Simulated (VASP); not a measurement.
# CdAg in VASP: further runs, part 2 of 2

VASP 6.6.1.

### Step 4. Single point, r2SCAN (strain -0.050 along x and y, -0.025 along z)

The input, POSCAR:

```
CdAg
1.0
    3.1635000000      0.0000000000      0.0000000000
    0.0000000000      3.1635000000      0.0000000000
    0.0000000000      0.0000000000      3.2467500000
Cd Ag
1 1
Direct
    0.5000000000      0.5000000000      0.5000000000
    0.0000000000      0.0000000000      0.0000000000
```

The input, INCAR.step1:

```
SYSTEM = CdAg
ALGO     = Normal         ! electronic algorithm
EDIFF    = 1E-4           ! SCF threshold, eV
ENCUT    = 520            ! plane-wave cutoff, eV
GGA      = PE             ! functional
ISMEAR   = 0              ! smearing method
LASPH    = .True.         ! aspherical terms in the spheres
LCHARG   = .False.        ! write CHGCAR
LREAL    = .False.        ! projectors in reciprocal space
LWAVE    = .True.         ! write WAVECAR
NBANDS   = 18             ! bands
NELM     = 60             ! most SCF steps
PREC     = Accurate       ! precision mode
SIGMA    = 0.15           ! smearing width, eV
```

The input, INCAR.step2:

```
SYSTEM = CdAg
ALGO     = Normal         ! electronic algorithm
EDIFF    = 1E-7           ! SCF threshold, eV
ENCUT    = 520            ! plane-wave cutoff, eV
ISIF     = 2              ! what is computed and relaxed
ISMEAR   = 0              ! smearing method
ISTART   = 1            
LASPH    = .True.         ! aspherical terms in the spheres
LCHARG   = .False.        ! write CHGCAR
LMIXTAU  = .True.       
LREAL    = .False.        ! projectors in reciprocal space
LWAVE    = .False.        ! write WAVECAR
METAGGA  = R2SCAN         ! meta-GGA
NBANDS   = 18             ! bands
NELM     = 60             ! most SCF steps
PREC     = Accurate       ! precision mode
SIGMA    = 0.15           ! smearing width, eV
```

The input, KPOINTS:

```
k-points
0
Gamma
  14 14 14
  0 0 0
```

Potentials or basis: VASP PAW PBE potentials, release 64 (Cd, Ag).

Launch:

```console
cat potpaw_PBE.64/Cd/POTCAR potpaw_PBE.64/Ag/POTCAR > POTCAR
cp INCAR.step1 INCAR
mpirun -np 1 vasp_std > vasp.out
cp INCAR.step2 INCAR
mpirun -np 1 vasp_std > vasp.out
```

OUTCAR:

```text
SYSTEM = CdAg
   EDIFF = 1E-7
   ENCUT = 520
   ISIF = 2
   ISMEAR = 0
   ISTART = 1
   LASPH = .True.
   LREAL = .False.
   METAGGA = R2SCAN
   NELM = 60
   PREC = Accurate

 ion  position               nearest neighbor table
   1  0.500  0.500  0.500-   2 2.76   2 2.76   2 2.76   2 2.76   2 2.76   2 2.76   2 2.76   2 2.76

   2  0.000  0.000  0.000-   1 2.76   1 2.76   1 2.76   1 2.76   1 2.76   1 2.76   1 2.76   1 2.76

  LATTYP: Found a simple tetragonal cell.
 ALAT       =     3.1635000000
 C/A-ratio  =     1.0263157895

  Lattice vectors:

 A1 = (   3.1635000000,   0.0000000000,   0.0000000000)
 A2 = (   0.0000000000,   3.1635000000,   0.0000000000)
 A3 = (   0.0000000000,   0.0000000000,   3.2467500000)

Analysis of symmetry for initial positions (statically):
=====================================================================
 Subroutine PRICEL returns:
 Original cell was already a primitive cell.

 Routine SETGRP: Setting up the symmetry group for a
 simple tetragonal supercell.

 Subroutine GETGRP returns: Found 16 space group operations
 (whereof 16 operations were pure point group operations)
[... 162 lines left out ...]

  energy without entropy =      -41.31102378  energy(sigma->0) =      -41.31322388

 E-fermi :   7.3320     XC(G=0): -13.5368

 val. band max:        7.3111968831   @ k =   0.0714   0.0714   0.2857
 cond. band min:       7.3804396035   @ k =   0.2857   0.2857   0.4286
 fundamental gap:      0.0692427204
 Fermi energy:         7.3320336295

 k-point     1 :       0.0000    0.0000    0.0000
  band No.  band energies     occupation
      1      -3.2710      2.00000
      2      -3.2481      2.00000
      3      -2.8899      2.00000
      4      -2.2536      2.00000
      5      -2.2536      2.00000
      6      -2.1910      2.00000
[... 481 lines left out ...]
      5      -2.2987      2.00000
      6       0.0719      2.00000
[... 10 lines left out ...]
     17      21.6167      0.00000
     18      22.5118      0.00000

 [... further k-points ...]

------------------------ aborting loop because EDIFF is reached ----------------------------------------

  FORCE on cell =-STRESS in cart. coord.  units (eV):
  Direction    XX          YY          ZZ          XY          YZ          ZX
  --------------------------------------------------------------------------------------
  -------------------------------------------------------------------------------------
  Total        3.9475772      3.9475772      3.8672723      0.0000000      0.0000000      0.0000000
  in kB      194.6510230    194.6510230    190.6912676      0.0000000      0.0000000      0.0000000
  external PRESSURE =     193.3311046 kB  Pullay stress =       0.0000000 kB

 VOLUME and BASIS-vectors are now :
 -----------------------------------------------------------------------------
  energy-cutoff  :      520.00
  volume of cell :       32.49
      direct lattice vectors                 reciprocal lattice vectors
     3.163500000  0.000000000  0.000000000     0.316105579  0.000000000  0.000000000
     0.000000000  3.163500000  0.000000000     0.000000000  0.316105579  0.000000000
     0.000000000  0.000000000  3.246750000     0.000000000  0.000000000  0.308000308

 POSITION                                       TOTAL-FORCE (eV/Angst)
 -----------------------------------------------------------------------------------
      1.58175      1.58175      1.62338         0.000000      0.000000      0.000000
      0.00000      0.00000      0.00000         0.000000      0.000000      0.000000
 -----------------------------------------------------------------------------------
    total drift:                                0.000000      0.000000     -0.000000

  FREE ENERGIE OF THE ION-ELECTRON SYSTEM (eV)
  ---------------------------------------------------
  free  energy   TOTEN  =       -41.3154239822 eV

  energy  without entropy=      -41.3110237782  energy(sigma->0) =      -41.31322388
```

It took 1.8 min on 1 thread of Intel Xeon 6975P-C (Granite Rapids), shared host; peak memory 0.29 GiB.

Results:

| Quantity | Value |
| --- | --- |
| Free energy | -41.3154 eV |
| Pressure | 19.3 GPa |
| Band gap on the k mesh | zero (an odd number of electrons rules out a gap without spin polarisation) |

Levels at points of the mesh, in eV from the Fermi level:
```tsv
k point	band 8	band 9	band 10	band 11	band 12	band 13	band 14	band 15	band 16	band 17
(0.00, 0.00, 0.00)	-6.00	-4.92	-4.92	-4.90	5.08	5.91	5.91	11.41	12.27	12.31
(0.50, 0.00, 0.00)	-5.90	-5.79	-5.20	-5.17	-3.13	11.56	11.73	12.16	12.32	12.52
(0.50, 0.50, 0.00)	-5.01	-5.01	-4.61	-1.87	-1.87	2.32	2.67	12.58	12.58	12.61
(0.00, 0.00, 0.50)	-5.78	-5.78	-5.46	-5.15	-3.42	12.03	12.03	12.27	12.27	12.53
(0.50, 0.00, 0.50)	-5.00	-4.97	-4.68	-2.06	-2.00	2.05	2.38	13.02	13.05	13.25
(0.50, 0.50, 0.50)	-6.85	-4.67	-4.58	3.38	4.55	4.55	4.66	4.79	4.79	5.04
```

Caveat: the cell differs from its parent crystal (strain -0.050 along x and y, -0.025 along z); the cell stands under pressure; the PAW data sets were made with another functional, which shifts forces and pressure a little.

### Step 5. Summary

```csv
cell,gap on the mesh (eV),pressure (GPa)
"a = 3.163 Å, 2 atoms",none,24.5
"a = 3.497 Å, 2 atoms",none,-7.8
"a = 3.163, b = 3.163, c = 3.247 Å, 2 atoms",none,19.3
```

Alike in all rows: task single point; level r2SCAN; potentials or basis VASP PAW PBE potentials, release 64 (Cd, Ag); no spin polarisation; k mesh 14 × 14 × 14; cutoff (eV) 520; smearing gaussian 0.15 eV.

Caveats: the PAW data sets were made with another functional, which shifts forces and pressure a little; the cell stands under pressure (at least some runs); the cell stands under tension (at least some runs).

Absolute energies hang on the potentials; compare differences alone.

The gap in the log of VASP goes by the Fermi energy; the results here count the filled bands.